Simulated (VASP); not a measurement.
# RbCaH3 (Pm-3m) in VASP: a series of runs

RbCaH3 is run at these levels: r2SCAN; tasks: single point.

Program: VASP 6.6.1. These are calculated values, not measurements. Logs are shortened: lines on timing, memory, paths and dates and some standing lists are left out, and cuts for length are marked.

### Step 1. The cell of the first run

It takes space group Pm-3m (No. 221, cubic). Conventional cell: a = 4.425 Å, b = 4.425 Å, c = 4.425 Å, α = 90.00°, β = 90.00°, γ = 90.00°. Within 4.1 Å of Rb (site symmetry m-3m) lie 12 H at 3.13 Å and 8 Ca at 3.83 Å. Ca (site symmetry m-3m) has 6 H at 2.21 Å within 2.9 Å. Within 2.9 Å of H (site symmetry 4/mmm) lie 2 Ca at 2.21 Å.

### Step 2. Single point, r2SCAN

File POSCAR:

```
RbCaH3
1.0
    4.4251354200      0.0000000000      0.0000000000
    0.0000000000      4.4251354200      0.0000000000
    0.0000000000      0.0000000000      4.4251354200
Rb Ca H
1 1 3
Direct
    0.0000000000      0.0000000000      0.0000000000
    0.5000000000      0.5000000000      0.5000000000
    0.0000000000      0.5000000000      0.5000000000
    0.5000000000      0.0000000000      0.5000000000
    0.5000000000      0.5000000000      0.0000000000
```

File INCAR.step1:

```
PREC     = Accurate       # precision mode
ENCUT    = 520            # plane-wave cutoff, eV
ISMEAR   = -1             # smearing method
SIGMA    = 0.02           # smearing width, eV
LREAL    = F              # projectors in reciprocal space
LASPH    = T              # aspherical terms in the spheres
NELM     = 60             # most SCF steps
NBANDS   = 19             # bands
GGA      = PE             # functional
ALGO     = Normal         # electronic algorithm
EDIFF    = 1E-4           # SCF threshold, eV
LWAVE    = T              # write WAVECAR
LCHARG   = F              # write CHGCAR
```

File INCAR.step2:

```
PREC     = Accurate       # precision mode
ENCUT    = 520            # plane-wave cutoff, eV
EDIFF    = 1E-6           # SCF threshold, eV
ISMEAR   = -1             # smearing method
SIGMA    = 0.02           # smearing width, eV
LREAL    = F              # projectors in reciprocal space
LASPH    = T              # aspherical terms in the spheres
NELM     = 60             # most SCF steps
ALGO     = Normal         # electronic algorithm
ISIF     = 2              # what is computed and relaxed
LWAVE    = F              # write WAVECAR
LCHARG   = F              # write CHGCAR
METAGGA  = R2SCAN         # meta-GGA
LMIXTAU  = T            
NBANDS   = 19             # bands
ISTART   = 1
```

File KPOINTS:

```
regular mesh
0
Gamma
  6 6 6
```

Potentials or basis: VASP PAW PBE potentials, release 64 (Rb_sv, Ca_sv, H).

Launch:

```
cat potpaw_PBE.64/Rb_sv/POTCAR potpaw_PBE.64/Ca_sv/POTCAR potpaw_PBE.64/H/POTCAR > POTCAR
cp INCAR.step1 INCAR
mpirun -np 1 vasp_std > vasp.out
cp INCAR.step2 INCAR
mpirun -np 1 vasp_std > vasp.out
```

OUTCAR:

```text
PREC = Accurate
   ENCUT = 520
   EDIFF = 1E-6
   ISMEAR = -1
   LREAL = F
   LASPH = T
   NELM = 60
   ISIF = 2
   METAGGA = R2SCAN
   ISTART = 1

 ion  position               nearest neighbor table
   1  0.000  0.000  0.000-   3 3.13   4 3.13   5 3.13   3 3.13   4 3.13   3 3.13   5 3.13   3 3.13
                             4 3.13   5 3.13   4 3.13   5 3.13   2 3.83   2 3.83   2 3.83   2 3.83
   2  0.500  0.500  0.500-   1 3.83   1 3.83   1 3.83   1 3.83   1 3.83   1 3.83   1 3.83   1 3.83

   3  0.000  0.500  0.500-   1 3.13   1 3.13   1 3.13   1 3.13
   4  0.500  0.000  0.500-   1 3.13   1 3.13   1 3.13   1 3.13
   5  0.500  0.500  0.000-   1 3.13   1 3.13   1 3.13   1 3.13

  LATTYP: Found a simple cubic cell.
 ALAT       =     4.4251354200

  Lattice vectors:

 A1 = (   4.4251354200,   0.0000000000,   0.0000000000)
 A2 = (   0.0000000000,   4.4251354200,   0.0000000000)
 A3 = (   0.0000000000,   0.0000000000,   4.4251354200)

Analysis of symmetry for initial positions (statically):
=====================================================================
 Subroutine PRICEL returns:
 Original cell was already a primitive cell.

 Routine SETGRP: Setting up the symmetry group for a
 simple cubic supercell.

 Subroutine GETGRP returns: Found 48 space group operations
 (whereof 48 operations were pure point group operations)
 out of a pool of 48 trial point group operations.

The static configuration has the point symmetry O_h .

Analysis of symmetry for dynamics (positions and initial velocities):
=====================================================================
 Subroutine PRICEL returns:
 Original cell was already a primitive cell.

 Routine SETGRP: Setting up the symmetry group for a
 simple cubic supercell.

 Subroutine GETGRP returns: Found 48 space group operations
 (whereof 48 operations were pure point group operations)
 out of a pool of 48 trial point group operations.

The dynamic configuration has the point symmetry O_h .

 Subroutine INISYM returns: Found 48 space group operations
 (whereof 48 operations are pure point group operations),
 and found     1 'primitive' translations

----------------------------------------------------------------------------------------

                                     Primitive cell

  volume of cell :      86.6522

  direct lattice vectors                    reciprocal lattice vectors
     4.425135420  0.000000000  0.000000000     0.225981785  0.000000000  0.000000000
     0.000000000  4.425135420  0.000000000     0.000000000  0.225981785  0.000000000
     0.000000000  0.000000000  4.425135420     0.000000000  0.000000000  0.225981785

  length of vectors
     4.425135420  4.425135420  4.425135420     0.225981785  0.225981785  0.225981785

  position of ions in fractional coordinates (direct lattice)
     0.000000000  0.000000000  0.000000000
     0.500000000  0.500000000  0.500000000
     0.000000000  0.500000000  0.500000000
     0.500000000  0.000000000  0.500000000
     0.500000000  0.500000000  0.000000000

  ion indices of the primitive-cell ions
   primitive index   ion index
                 1           1
                 2           2
                 3           3
                 4           4
                 5           5

----------------------------------------------------------------------------------------

 KPOINTS: regular mesh

Automatic generation of k-mesh.
 Grid dimensions read from file:
 generate k-points for:    6    6    6

 Generating k-lattice:

  Cartesian coordinates                     Fractional coordinates (reciprocal lattice)
     0.037663631  0.000000000  0.000000000     0.166666667  0.000000000  0.000000000
     0.000000000  0.037663631  0.000000000     0.000000000  0.166666667  0.000000000
     0.000000000  0.000000000  0.037663631     0.000000000  0.000000000  0.166666667

  Length of vectors
     0.037663631  0.037663631  0.037663631

  Shift w.r.t. Gamma in fractional coordinates (k-lattice)
     0.000000000  0.000000000  0.000000000

 Subroutine IBZKPT returns following result:
 ===========================================

 Found     20 irreducible k-points:

 Following reciprocal coordinates:
            Coordinates               Weight
  0.000000  0.000000  0.000000      1.000000
  0.166667  0.000000  0.000000      6.000000
  0.333333  0.000000  0.000000      6.000000
  0.500000  0.000000  0.000000      3.000000
  0.166667  0.166667  0.000000     12.000000
  0.333333  0.166667  0.000000     24.000000
[... 12 lines left out ...]
  0.500000  0.500000  0.333333      6.000000
  0.500000  0.500000  0.500000      1.000000
   k-points           NKPTS =     20   k-points in BZ     NKDIM =     20   number of bands    NBANDS=     19
   number of dos      NEDOS =    301   number of ions     NIONS =      5
   total plane-waves  NPLWV =  46656
   dimension x,y,z NGX =    36 NGY =   36 NGZ =   36
   dimension x,y,z NGXF=    72 NGYF=   72 NGZF=   72
   ions per type =               1   1   3
   NGX,Y,Z   is equivalent  to a cutoff of  13.52, 13.52, 13.52 a.u.
   NGXF,Y,Z  is equivalent  to a cutoff of  27.05, 27.05, 27.05 a.u.
 SYSTEM =  unknown system
   PREC   = accura    normal or accurate (medium, high low for compatibility)
   ISTART =      1    job   : 0-new  1-cont  2-samecut
   ICHARG =      0    charge: 1-file 2-atom 10-const
   ISPIN  =      1    spin polarized calculation?
   LNONCOLLINEAR =      F non collinear calculations
   LSORBIT =      F    spin-orbit coupling
   LASPH  =      T    aspherical Exc in radial PAW
   ENCUT  =  520.0 eV  38.22 Ry    6.18 a.u.   8.23  8.23  8.23*2*pi/ulx,y,z
   NELM   =     60;   NELMIN=  2; NELMDL=  0     # of ELM steps
   EDIFF  = 0.1E-05   stopping-criterion for ELM
   LREAL  =      F    real-space projection
[... 7 lines left out ...]
   TEBEG  =    0.0;   TEEND  =   0.0 temperature during run
   PSTRESS=    0.0 pullay stress
   NELECT =      22.0000    total number of electrons
   NUPDOWN=      -1.0000    fix difference up-down
   EMIN   =  10.00;   EMAX   =-10.00  energy-range for DOS
   EFERMI =   0.00;   METHOD = LEGACY
   ISMEAR =    -1;   SIGMA  =   0.02  broadening in eV -4-tet -1-fermi 0-gaus
   EFERMI_NEDOS =   21; number of points for ismear=-14 and -15
   IALGO  =     38    algorithm
   IMIX   =      4    mixing-type and parameters
     AMIX     =   0.40;   BMIX     =  1.00
     AMIX_MAG =   1.60;   BMIX_MAG =  1.00
  volume/ion in A,a.u.               =      17.33       116.95
  Fermi-wavevector in a.u.,A,eV,Ry     =   1.036627  1.958941 14.620758  1.074595
  Thomas-Fermi vector in A             =   2.171027
   LORBIT       =      0    0 simple, 1 ext, 2 COOP (PROOUT), +10 PAW based schemes
   METAGGA = R2SCAN    functional components
   LHFCALC =     F    Hartree Fock is set to
   AEXX    =    0.0000 exact exchange contribution
   IVDW    =     0    specifies the selected vdW correction
   LEPSILON=     F    determine dielectric tensor
   LRPA    =     F    only Hartree local field effects (RPA)
 non-spin polarized calculation
  energy-cutoff  :      520.00
  volume of cell :       86.65
 maximum number of plane-waves:      2360
 NGX is ok and might be reduce to    36
   NGX = 17   NGY = 17   NGZ = 17

 number of electron      22.0000002 magnetization

 Free energy of the ion-electron system (eV)
  ---------------------------------------------------
  ext. energy  EPLUGINS =         0.00000000
  ---------------------------------------------------
  free energy    TOTEN  =       -33.75604312 eV

  energy without entropy =      -33.75604312  energy(sigma->0) =      -33.75604312

 E-fermi :  -0.7967     XC(G=0):  -8.4167

 val. band max:       -1.2465186361   @ k =   0.5000   0.5000   0.0000
 cond. band min:       2.4675574174   @ k =   0.5000   0.5000   0.0000
 fundamental gap:      3.7140760535
 Fermi energy:        -0.7966739447

 k-point     1 :       0.0000    0.0000    0.0000
  band No.  band energies     occupation
      1     -40.9654      2.00000
      2     -27.3220      2.00000
      3     -21.1163      2.00000
      4     -21.1163      2.00000
      5     -21.1163      2.00000
      6     -10.8300      2.00000
[... 11 lines left out ...]
     18       7.2449      0.00000
     19       7.2449      0.00000

 k-point     2 :       0.1667    0.0000    0.0000
  band No.  band energies     occupation
      1     -40.9650      2.00000
      2     -27.3200      2.00000
      3     -21.1274      2.00000
      4     -21.1157      2.00000
      5     -21.1157      2.00000
      6     -10.8954      2.00000
[... 11 lines left out ...]
     18       6.8474      0.00000
     19       7.5384      0.00000

 k-point     3 :       0.3333    0.0000    0.0000
  band No.  band energies     occupation
      1     -40.9642      2.00000
      2     -27.3159      2.00000
      3     -21.1495      2.00000
      4     -21.1145      2.00000
      5     -21.1145      2.00000
      6     -11.0207      2.00000
[... 11 lines left out ...]
     18       6.2524      0.00000
     19       7.4375      0.00000

 k-point     4 :       0.5000    0.0000    0.0000
  band No.  band energies     occupation
      1     -40.9639      2.00000
      2     -27.3139      2.00000
      3     -21.1605      2.00000
      4     -21.1139      2.00000
      5     -21.1139      2.00000
      6     -11.0808      2.00000
[... 319 lines left out ...]
     18       8.4481      0.00000
     19       8.6365      0.00000

 k-point    19 :       0.5000    0.5000    0.3333
  band No.  band energies     occupation
      1     -40.9613      2.00000
      2     -27.2988      2.00000
      3     -21.1583      2.00000
      4     -21.1583      2.00000
      5     -21.1461      2.00000
      6     -10.9879      2.00000
[... 11 lines left out ...]
     18       8.8244      0.00000
     19       9.2471      0.00000

 k-point    20 :       0.5000    0.5000    0.5000
  band No.  band energies     occupation
      1     -40.9609      2.00000
      2     -27.2967      2.00000
      3     -21.1574      2.00000
      4     -21.1574      2.00000
      5     -21.1574      2.00000
      6     -10.9797      2.00000
[... 11 lines left out ...]
     18       9.4200      0.00000
     19       9.4200      0.00000

------------------------ aborting loop because EDIFF is reached ----------------------------------------

  FORCE on cell =-STRESS in cart. coord.  units (eV):
  Direction    XX          YY          ZZ          XY          YZ          ZX
  --------------------------------------------------------------------------------------
  -------------------------------------------------------------------------------------
  Total        0.9906295      0.9906295      0.9906295     -0.0000000      0.0000000      0.0000000
  in kB       18.3164856     18.3164856     18.3164856     -0.0000000      0.0000000      0.0000000
  external PRESSURE =      18.3164856 kB  Pullay stress =       0.0000000 kB

 VOLUME and BASIS-vectors are now :
 -----------------------------------------------------------------------------
  energy-cutoff  :      520.00
  volume of cell :       86.65
      direct lattice vectors                 reciprocal lattice vectors
     4.425135420  0.000000000  0.000000000     0.225981785  0.000000000  0.000000000
     0.000000000  4.425135420  0.000000000     0.000000000  0.225981785  0.000000000
     0.000000000  0.000000000  4.425135420     0.000000000  0.000000000  0.225981785

 POSITION                                       TOTAL-FORCE (eV/Angst)
 -----------------------------------------------------------------------------------
      0.00000      0.00000      0.00000         0.000000      0.000000      0.000000
      2.21257      2.21257      2.21257         0.000000      0.000000      0.000000
      0.00000      2.21257      2.21257         0.000000      0.000000      0.000000
      2.21257      0.00000      2.21257         0.000000      0.000000      0.000000
      2.21257      2.21257      0.00000         0.000000      0.000000      0.000000
 -----------------------------------------------------------------------------------
    total drift:                                0.000000      0.000000      0.000000

  FREE ENERGIE OF THE ION-ELECTRON SYSTEM (eV)
  ---------------------------------------------------
  free  energy   TOTEN  =       -33.7560431241 eV

  energy  without entropy=      -33.7560431241  energy(sigma->0) =      -33.75604312
```

Wall time 86 s (1 thread of Intel Xeon Platinum 8259CL at 2.50GHz (Skylake/Cascade Lake), shared host); peak memory 0.23 GiB.

Results:

```
Free energy            : -33.7560 eV
Pressure               : 1.8 GPa
Band gap on the k mesh : 3.71 eV
```

Caveat: the PAW data sets were made with another functional, which shifts forces and pressure a little.

### Step 3. Single point, r2SCAN

This run uses another cell than the first one, of 17.70 Å³/atom.

POSCAR, as its differences from that of step 2:

```diff
@@ -2,5 +2,5 @@
 1.0
-    4.4251354200      0.0000000000      0.0000000000
-    0.0000000000      4.4251354200      0.0000000000
-    0.0000000000      0.0000000000      4.4251354200
+    4.4562993700      0.0000000000      0.0000000000
+    0.0000000000      4.4562993700      0.0000000000
+    0.0000000000      0.0000000000      4.4562993700
 Rb Ca H
```

File INCAR.step1:

```
SYSTEM = RbCaH3
PREC = Accurate ; ENCUT = 520
ISMEAR = -1 ; SIGMA = 0.02
LREAL = .False. ; LASPH = .True.
NELM = 100 ; NBANDS = 19
GGA = PE ; ALGO = Normal
EDIFF = 1E-4 ; LWAVE = .True.
LCHARG = .False.
```

File INCAR.step2:

```
SYSTEM = RbCaH3
PREC = Accurate ; ENCUT = 520
EDIFF = 1E-6 ; ISMEAR = -1
SIGMA = 0.02 ; LREAL = .False.
LASPH = .True. ; NELM = 100
ALGO = Normal ; ISIF = 2
LWAVE = .False. ; LCHARG = .True.
METAGGA = R2SCAN ; LMIXTAU = .True.
LELF = .True. ; LVHAR = .True.
NBANDS = 19 ; ISTART = 1
```

File KPOINTS:

```
regular mesh
0
Gamma
  6 6 6
  0 0 0
```

Potentials or basis: VASP PAW PBE potentials, release 64 (Rb_sv, Ca_sv, H).

Launch:

```
cat potpaw_PBE.64/Rb_sv/POTCAR potpaw_PBE.64/Ca_sv/POTCAR potpaw_PBE.64/H/POTCAR > POTCAR
cp INCAR.step1 INCAR
mpirun -np 1 vasp_std > vasp.out
cp INCAR.step2 INCAR
mpirun -np 1 vasp_std > vasp.out
```

Run time: 88 s. Hardware: 1 thread of Intel Xeon Platinum 8259CL at 2.50GHz (Skylake/Cascade Lake), shared host; peak memory 0.23 GiB.

It converged, with:

```
Free energy            : -33.7741 eV
Pressure               : 1.2 GPa
Band gap on the k mesh : 3.73 eV
```

Levels at points of the mesh, in eV from the valence-band top:
```tsv
k point	band 7	band 8	band 9	band 10	band 11	band 12	band 13	band 14	band 15	band 16
(0.00, 0.00, 0.00)	-9.59	-9.59	-2.82	-0.47	-0.47	6.97	6.97	6.97	8.24	8.24
(0.50, 0.00, 0.00)	-9.58	-9.58	-1.52	-0.69	-0.22	6.42	6.42	6.47	7.08	7.23
(0.50, 0.50, 0.00)	-9.76	-9.56	-1.22	0.00	0.00	3.73	5.72	5.72	6.67	7.24
(0.50, 0.50, 0.50)	-9.73	-9.73	-0.23	-0.23	-0.23	5.09	5.09	5.09	6.86	7.29
```

Caveat: the PAW data sets were made with another functional, which shifts forces and pressure a little.

### Step 4. Single point, r2SCAN

This run uses another cell than the first one, of 18.07 Å³/atom.

POSCAR, as its differences from that of step 3:

```diff
@@ -2,5 +2,5 @@
 1.0
-    4.4562993700      0.0000000000      0.0000000000
-    0.0000000000      4.4562993700      0.0000000000
-    0.0000000000      0.0000000000      4.4562993700
+    4.4870334400      0.0000000000      0.0000000000
+    0.0000000000      4.4870334400      0.0000000000
+    0.0000000000      0.0000000000      4.4870334400
 Rb Ca H
```

File INCAR.step1:

```
PREC = Accurate
ENCUT = 520
ISMEAR = -1
SIGMA = 0.02
LREAL = False
LASPH = True
NELM = 100
NBANDS = 19
GGA = PE
ALGO = Normal
EDIFF = 1E-4
LWAVE = True
LCHARG = False
```

File INCAR.step2:

```
PREC = Accurate
ENCUT = 520
EDIFF = 1E-7
ISMEAR = -1
SIGMA = 0.02
LREAL = False
LASPH = True
NELM = 100
ALGO = Normal
ISIF = 2
LWAVE = False
LCHARG = False
METAGGA = R2SCAN
LMIXTAU = True
NBANDS = 19
ISTART = 1
```

File KPOINTS:

```
Automatic mesh
0
Gamma
  6 6 6
```

Launch:

```
cat potpaw_PBE.64/Rb_sv/POTCAR potpaw_PBE.64/Ca_sv/POTCAR potpaw_PBE.64/H/POTCAR > POTCAR
cp INCAR.step1 INCAR
mpirun -np 1 vasp_std > vasp.out
cp INCAR.step2 INCAR
mpirun -np 1 vasp_std > vasp.out
```

Run time: 1.7 min. Hardware: 1 thread of Intel Xeon Platinum 8259CL at 2.50GHz (Skylake/Cascade Lake), shared host; peak memory 0.23 GiB.

It converged, with:

| Quantity | Value |
| --- | --- |
| Free energy | -33.7850 eV |
| Pressure | 0.6 GPa |
| Band gap on the k mesh | 3.75 eV |

Levels at points of the mesh, in eV from the valence-band top:
```
           k point  band 8  band 9  band 10  band 11  band 12  band 13  band 14  band 15
(0.00, 0.00, 0.00)   -9.60   -2.76    -0.42    -0.42     6.94     6.94     6.94     8.21
(0.50, 0.00, 0.00)   -9.59   -1.50    -0.66    -0.18     6.39     6.39     6.48     7.02
(0.50, 0.50, 0.00)   -9.57   -1.17     0.00     0.00     3.75     5.72     5.72     6.61
(0.50, 0.50, 0.50)   -9.73   -0.21    -0.21    -0.21     5.07     5.07     5.07     6.76
```

Caveat: the PAW data sets were made with another functional, which shifts forces and pressure a little. r2SCAN opens gaps a little over a GGA but as a rule still falls short of measured ones.

### Step 5. The runs side by side

```csv
cell,gap on the mesh (eV),pressure (GPa)
"a = 4.425 Å, 5 atoms",3.71,1.8
"a = 4.456 Å, 5 atoms",3.73,1.2
"a = 4.487 Å, 5 atoms",3.75,0.6
```

Alike in all rows: task single point; level r2SCAN; potentials or basis VASP PAW PBE potentials, release 64 (Rb_sv, Ca_sv, H); no spin polarisation; k mesh 6 × 6 × 6; cutoff (eV) 520; smearing fermi-dirac 0.02 eV.

Caveats: the PAW data sets were made with another functional, which shifts forces and pressure a little.

Total energies depend on the potentials used, so only differences within one code and one set of settings carry meaning.
